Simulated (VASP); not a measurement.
# AlRh (Pm-3m) in VASP: notebook

Runs on AlRh. Level: PBEsol. Tasks: relaxation of cell and atoms.

Program: VASP 6.6.1. These are calculated values, not measurements. Logs are shortened: lines on timing, memory, paths and dates and some standing lists are left out, and cuts for length are marked.

## Step 1: The cell of the first run

Symmetry: Pm-3m, No. 221, cubic system. Conventional cell: a = 2.972 Å, b = 2.972 Å, c = 2.972 Å, α = 90.00°, β = 90.00°, γ = 90.00°. Within 3.4 Å of Al (site symmetry m-3m) lie 8 Rh at 2.57 Å and 6 Al at 2.97 Å. Within 3.4 Å of Rh (site symmetry m-3m) lie 8 Al at 2.57 Å and 6 Rh at 2.97 Å.

## Step 2: Relaxation of cell and atoms, PBEsol, target pressure 7 GPa, at which the enthalpy is minimised

INCAR

```
ALGO     = Normal         # electronic algorithm
EDIFF    = 1E-6           # SCF threshold, eV
EDIFFG   = -0.002         # ionic threshold
ENCUT    = 600            # plane-wave cutoff, eV
GGA      = PS             # functional
IBRION   = 2              # ionic algorithm
ISIF     = 3              # what is computed and relaxed
ISMEAR   = -1             # smearing method
LASPH    = T              # aspherical terms in the spheres
LCHARG   = F              # write CHGCAR
LREAL    = F              # projectors in reciprocal space
LWAVE    = F              # write WAVECAR
NELM     = 100            # most SCF steps
NSW      = 100            # ionic steps
PREC     = Accurate       # precision mode
PSTRESS  = 70.0         
SIGMA    = 0.08           # smearing width, eV
```

KPOINTS

```
k-points
0
Gamma
  16 16 16
```

POSCAR

```
AlRh
1.0
    2.9723302867      0.0000000000      0.0000000000
    0.0000000000      2.9723302867      0.0000000000
    0.0000000000      0.0000000000      2.9723302867
Al Rh
1 1
Direct
    0.0000000000      0.0000000000      0.0000000000
    0.5000000000      0.5000000000      0.5000000000
```

Potentials or basis: VASP PAW PBE potentials, release 64 (Al, Rh_pv).

Started as:

```bash
$ cat potpaw_PBE.64/Al/POTCAR potpaw_PBE.64/Rh_pv/POTCAR > POTCAR
$ mpirun -np 1 vasp_std > vasp.out
```

OUTCAR:

```text
EDIFF = 1E-6
   EDIFFG = -0.002
   ENCUT = 600
   GGA = PS
   IBRION = 2
   ISIF = 3
   ISMEAR = -1
   LASPH = T
   LREAL = F
   NELM = 100
   NSW = 100
   PREC = Accurate
   PSTRESS = 70.0

 ion  position               nearest neighbor table
   1  0.000  0.000  0.000-   2 2.57   2 2.57   2 2.57   2 2.57   2 2.57   2 2.57   2 2.57   2 2.57

   2  0.500  0.500  0.500-   1 2.57   1 2.57   1 2.57   1 2.57   1 2.57   1 2.57   1 2.57   1 2.57

  LATTYP: Found a simple cubic cell.
 ALAT       =     2.9723302867

  Lattice vectors:

 A1 = (   2.9723302867,   0.0000000000,   0.0000000000)
 A2 = (   0.0000000000,   2.9723302867,   0.0000000000)
 A3 = (   0.0000000000,   0.0000000000,   2.9723302867)

Analysis of symmetry for initial positions (statically):
=====================================================================
 Subroutine PRICEL returns:
 Original cell was already a primitive cell.

 Routine SETGRP: Setting up the symmetry group for a
 simple cubic supercell.

 Subroutine GETGRP returns: Found 48 space group operations
 (whereof 48 operations were pure point group operations)
 out of a pool of 48 trial point group operations.

The static configuration has the point symmetry O_h .

Analysis of symmetry for dynamics (positions and initial velocities):
=====================================================================
 Subroutine PRICEL returns:
 Original cell was already a primitive cell.

 Routine SETGRP: Setting up the symmetry group for a
 simple cubic supercell.

 Subroutine GETGRP returns: Found 48 space group operations
 (whereof 48 operations were pure point group operations)
 out of a pool of 48 trial point group operations.

The dynamic configuration has the point symmetry O_h .

 Subroutine INISYM returns: Found 48 space group operations
 (whereof 48 operations are pure point group operations),
 and found     1 'primitive' translations

----------------------------------------------------------------------------------------

                                     Primitive cell

  volume of cell :      26.2598

  direct lattice vectors                    reciprocal lattice vectors
     2.972330287  0.000000000  0.000000000     0.336436366  0.000000000  0.000000000
     0.000000000  2.972330287  0.000000000     0.000000000  0.336436366  0.000000000
     0.000000000  0.000000000  2.972330287     0.000000000  0.000000000  0.336436366

  length of vectors
     2.972330287  2.972330287  2.972330287     0.336436366  0.336436366  0.336436366

  position of ions in fractional coordinates (direct lattice)
     0.000000000  0.000000000  0.000000000
     0.500000000  0.500000000  0.500000000

  ion indices of the primitive-cell ions
   primitive index   ion index
                 1           1
                 2           2

----------------------------------------------------------------------------------------

 KPOINTS: k-points

Automatic generation of k-mesh.
 Grid dimensions read from file:
 generate k-points for:   16   16   16

 Generating k-lattice:

  Cartesian coordinates                     Fractional coordinates (reciprocal lattice)
     0.021027273  0.000000000  0.000000000     0.062500000  0.000000000  0.000000000
     0.000000000  0.021027273  0.000000000     0.000000000  0.062500000  0.000000000
     0.000000000  0.000000000  0.021027273     0.000000000  0.000000000  0.062500000

  Length of vectors
     0.021027273  0.021027273  0.021027273

  Shift w.r.t. Gamma in fractional coordinates (k-lattice)
     0.000000000  0.000000000  0.000000000

 Subroutine IBZKPT returns following result:
 ===========================================

 Found    165 irreducible k-points:

 Following reciprocal coordinates:
            Coordinates               Weight
  0.000000  0.000000  0.000000      1.000000
  0.062500  0.000000  0.000000      6.000000
  0.125000  0.000000  0.000000      6.000000
  0.187500  0.000000  0.000000      6.000000
  0.250000  0.000000  0.000000      6.000000
  0.312500  0.000000  0.000000      6.000000
[... 16 lines left out ...]
  0.437500  0.125000  0.000000     24.000000
  0.500000  0.125000  0.000000     12.000000
 [... further k-points ...]
   k-points           NKPTS =    165   k-points in BZ     NKDIM =    165   number of bands    NBANDS=     13
   number of dos      NEDOS =    301   number of ions     NIONS =      2
   total plane-waves  NPLWV =  13824
   dimension x,y,z NGX =    24 NGY =   24 NGZ =   24
   dimension x,y,z NGXF=    48 NGYF=   48 NGZF=   48
   ions per type =               1   1
   NGX,Y,Z   is equivalent  to a cutoff of  13.42, 13.42, 13.42 a.u.
   NGXF,Y,Z  is equivalent  to a cutoff of  26.85, 26.85, 26.85 a.u.
 SYSTEM =  unknown system
   PREC   = accura    normal or accurate (medium, high low for compatibility)
   ISTART =      0    job   : 0-new  1-cont  2-samecut
   ICHARG =      2    charge: 1-file 2-atom 10-const
   ISPIN  =      1    spin polarized calculation?
   LNONCOLLINEAR =      F non collinear calculations
   LSORBIT =      F    spin-orbit coupling
   LASPH  =      T    aspherical Exc in radial PAW
   ENCUT  =  600.0 eV  44.10 Ry    6.64 a.u.   5.94  5.94  5.94*2*pi/ulx,y,z
   NELM   =    100;   NELMIN=  2; NELMDL= -5     # of ELM steps
   EDIFF  = 0.1E-05   stopping-criterion for ELM
   LREAL  =      F    real-space projection
   EDIFFG = -.2E-02   stopping-criterion for IOM
   NSW    =    100    number of steps for IOM
   IBRION =      2    ionic relax: 0-MD 1-quasi-New 2-CG
   NFREE  =      1    steps in history (QN), initial steepest desc. (CG)
   ISIF   =      3    stress and relaxation
   ISYM   =      2    0-nonsym 1-usesym 2-fastsym
   POTIM  = 0.5000    time-step for ionic-motion
   TEBEG  =    0.0;   TEEND  =   0.0 temperature during run
   PSTRESS=   70.0 pullay stress
   NELECT =      18.0000    total number of electrons
   NUPDOWN=      -1.0000    fix difference up-down
   EMIN   =  10.00;   EMAX   =-10.00  energy-range for DOS
   EFERMI =   0.00;   METHOD = LEGACY
   ISMEAR =    -1;   SIGMA  =   0.08  broadening in eV -4-tet -1-fermi 0-gaus
   EFERMI_NEDOS =   21; number of points for ismear=-14 and -15
   IALGO  =     38    algorithm
   IMIX   =      4    mixing-type and parameters
     AMIX     =   0.40;   BMIX     =  1.00
     AMIX_MAG =   1.60;   BMIX_MAG =  1.00
  volume/ion in A,a.u.               =      13.13        88.60
  Fermi-wavevector in a.u.,A,eV,Ry     =   1.443451  2.727726 28.348415  2.083550
  Thomas-Fermi vector in A             =   2.561857
   LORBIT       =      0    0 simple, 1 ext, 2 COOP (PROOUT), +10 PAW based schemes
   GGA     = PS    functional components
   LHFCALC =     F    Hartree Fock is set to
   AEXX    =    0.0000 exact exchange contribution
   IVDW    =     0    specifies the selected vdW correction
   LEPSILON=     F    determine dielectric tensor
   LRPA    =     F    only Hartree local field effects (RPA)
 conjugate gradient relaxation of ions
 non-spin polarized calculation
  energy-cutoff  :      600.00
  volume of cell :       26.26
 maximum number of plane-waves:       912
 NGX is ok and might be reduce to    24
   NGX = 11   NGY = 11   NGZ = 11

--------------------------------------- Ionic step        1  -------------------------------------------

 number of electron      17.9999997 magnetization

 Free energy of the ion-electron system (eV)
  ---------------------------------------------------
  ext. energy  EPLUGINS =         0.00000000
  ---------------------------------------------------
  free energy    TOTEN  =       -14.41598021 eV

  energy without entropy =      -14.40452917  energy(sigma->0) =      -14.41025469

------------------------ aborting loop because EDIFF is reached ----------------------------------------

  FORCE on cell =-STRESS in cart. coord.  units (eV):
  Direction    XX          YY          ZZ          XY          YZ          ZX
  --------------------------------------------------------------------------------------
  -------------------------------------------------------------------------------------
  Total        0.0055317      0.0055317      0.0055317     -0.0000000      0.0000000     -0.0000000
  in kB        0.3375051      0.3375051      0.3375051     -0.0000000      0.0000000     -0.0000000
  external PRESSURE =     -69.6624949 kB  Pullay stress =      70.0000000 kB
[... 99 lines left out ...]
  enthalpy is  TOTEN    =       -13.2863566852 eV   P V=        1.1133654575

--------------------------------------- Ionic step        4  -------------------------------------------

 number of electron      18.0000004 magnetization

 Free energy of the ion-electron system (eV)
  ---------------------------------------------------
  ext. energy  EPLUGINS =         0.00000000
  ---------------------------------------------------
  free energy    TOTEN  =       -14.39905580 eV

  energy without entropy =      -14.38824216  energy(sigma->0) =      -14.39364898

 E-fermi :  12.1540     XC(G=0): -12.9560

 val. band max:       12.1355759514   @ k =   0.4375   0.4375   0.1250
 cond. band min:      12.1561845552   @ k =   0.5000   0.4375   0.1875
 fundamental gap:      0.0206086037
 Fermi energy:        12.1539519453

 k-point     1 :       0.0000    0.0000    0.0000
  band No.  band energies     occupation
      1     -34.6545      2.00000
      2     -34.6545      2.00000
      3     -34.6545      2.00000
      4       0.9806      2.00000
      5       6.8707      2.00000
      6       6.8707      2.00000
      7      10.3480      2.00000
      8      10.3480      2.00000
      9      10.3480      2.00000
     10      17.2792      0.00000
     11      17.2792      0.00000
     12      17.2792      0.00000
     13      21.8625      0.00000
[... 353 lines left out ...]
 k-point    24 :       0.5000    0.1250    0.0000
  band No.  band energies     occupation
      1     -34.8231      2.00000
      2     -34.6645      2.00000
      3     -34.6379      2.00000
      4       5.1219      2.00000
      5       5.2441      2.00000
      6       7.7651      2.00000
      7       8.8062      2.00000
      8       8.8074      2.00000
      9      10.3190      2.00000
     10      12.4356      0.05749
     11      18.6984      0.00000
     12      20.6739      0.00000
     13      22.9017      0.00000

 [... further k-points ...]
[... 5 lines left out ...]
  --------------------------------------------------------------------------------------
  -------------------------------------------------------------------------------------
  Total        1.1107889      1.1107889      1.1107889     -0.0000000      0.0000000     -0.0000000
  in kB       69.8801757     69.8801757     69.8801757     -0.0000000      0.0000000     -0.0000000
  external PRESSURE =      -0.1198243 kB  Pullay stress =      70.0000000 kB
[... 17 lines left out ...]
  FREE ENERGIE OF THE ION-ELECTRON SYSTEM (eV)
  ---------------------------------------------------
  free  energy   TOTEN  =       -14.3990557951 eV

  energy  without entropy=      -14.3882421612  energy(sigma->0) =      -14.39364898

  enthalpy is  TOTEN    =       -13.2863621991 eV   P V=        1.1126935961

 reached required accuracy - stopping structural energy minimisation
```

Wall time 77 s (1 thread of Intel Xeon Platinum 8259CL at 2.50GHz (Skylake/Cascade Lake), shared host); peak memory 0.2 GiB.

What came out:

```yaml
Free_energy: -14.3991 eV
Relaxed_volume: 12.73 Å³/atom
Relaxed_cell: a = 2.942 Å, b = 2.942 Å, c = 2.942 Å, α = 90.00°, β = 90.00°, γ = 90.00°
Space_group_after_relaxing_to_0.1_Å: Pm-3m (No. 221)
Energy_change_on_relaxing_the_run_minimises_the_enthalpy: +8.5 meV/atom
Ionic_steps: 4
Pressure_after_relaxing: 7.0 GPa
Band_gap_on_the_k_mesh: zero (bands 9 and 10 overlap by 2.69 eV)
```

The path:
| step | energy change (eV) | largest force (eV/Å) | pressure (GPa) | volume (Å³) |
| --- | --- | --- | --- | --- |
| 1 | 0.0000 | 0.0000 | 0.03 | 26.26 |
| 2 | 0.1318 | 0.0000 | 21.55 | 24.15 |
| 3 | 0.0163 | 0.0000 | 6.87 | 25.48 |
| 4 | 0.0169 | 0.0000 | 6.99 | 25.47 |

Final structure:
```yaml
crystal:
  lattice:
    - [2.94214, 0.00000, 0.00000]
    - [0.00000, 2.94214, 0.00000]
    - [0.00000, 0.00000, 2.94214]
  atoms:
    - { symbol: Al, position: [0.00000, 0.00000, 0.00000] }
    - { symbol: Rh, position: [0.50000, 0.50000, 0.50000] }
```

Caveat: the cell is relaxed towards a set pressure, so the run minimises the enthalpy, not the energy; the PAW data sets were made with another functional, which shifts forces and pressure a little.

(Part 1 of 2 ends here.)

The gap in the log of VASP goes by the Fermi energy; the results here count the filled bands.